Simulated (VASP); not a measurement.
Here is a VASP 6.6.1 calculation.

The input INCAR:

```
SYSTEM = TaSe2
ALGO     = Normal         ! electronic algorithm
AMIX     = 0.2          
AMIX_MAG = 0.8          
BMIX     = 1E-4         
BMIX_MAG = 1E-4         
EDIFF    = 1E-6           ! SCF threshold, eV
EDIFFG   = -0.01          ! ionic threshold
ENCUT    = 600            ! plane-wave cutoff, eV
GGA      = PE             ! functional
IBRION   = 2              ! ionic algorithm
ISIF     = 3              ! what is computed and relaxed
ISMEAR   = 0              ! smearing method
ISPIN    = 2              ! spin polarisation
IVDW     = 12             ! dispersion correction
LASPH    = .True.         ! aspherical terms in the spheres
LATTICE_CONSTRAINTS= .TRUE. .TRUE. .FALSE.
LCHARG   = .False.        ! write CHGCAR
LMAXMIX  = 4              ! l up to which the mixer works
LORBIT   = 11             ! projections on sites
LREAL    = .False.        ! projectors in reciprocal space
LWAVE    = .False.        ! write WAVECAR
MAGMOM   = 0 0 1          ! initial moments
NELM     = 150            ! most SCF steps
NSW      = 90             ! ionic steps
PREC     = Accurate       ! precision mode
SIGMA    = 0.03           ! smearing width, eV
```

KPOINTS

```
k-points
0
Gamma
  12 12 1
  0 0 0
```

File POSCAR:

```
TaSe2
1.0
    3.4741009300      0.0000000000      0.0000000000
   -1.7370504600      3.0086596600      0.0000000000
    0.0000000000      0.0000000000     21.3311946100
Se Ta
2 1
Direct
    0.3333333300      0.6666666600      0.4219173000
    0.3333333300      0.6666666600      0.5780827000
    0.6666666700      0.3333333400      0.5000000000
```

Potentials or basis: VASP PAW PBE potentials, release 64 (Se, Ta_pv).

Command:

```console
$ cat potpaw_PBE.64/Se/POTCAR potpaw_PBE.64/Ta_pv/POTCAR > POTCAR
$ mpirun -np 1 vasp_std > vasp.out
```

**Question.** What does it give for the band gap on the k mesh?

**Answer.** None (metal or under the smearing width).

**Question.** What does it give for the net moment?

**Answer.** 0.00 μB per cell.

Final structure:
```
Se Ta
1.0
     3.43831    0.00000    0.00000
    -1.71915    2.97766    0.00000
     0.00000    0.00000   21.33119
Se Ta
2 1
Cartesian
  0.0000 1.9851 8.9839
  0.0000 1.9851 12.3473
  1.7192 0.9926 10.6656
```

The run has no spin-orbit coupling, so splittings on Ta are missing.

The PBE+D3(BJ) cell relaxation behind this (3 atoms in its input) took 11 min of wall time on one MPI rank of Intel Xeon Platinum 8488C (Sapphire Rapids). The host was shared with other jobs.
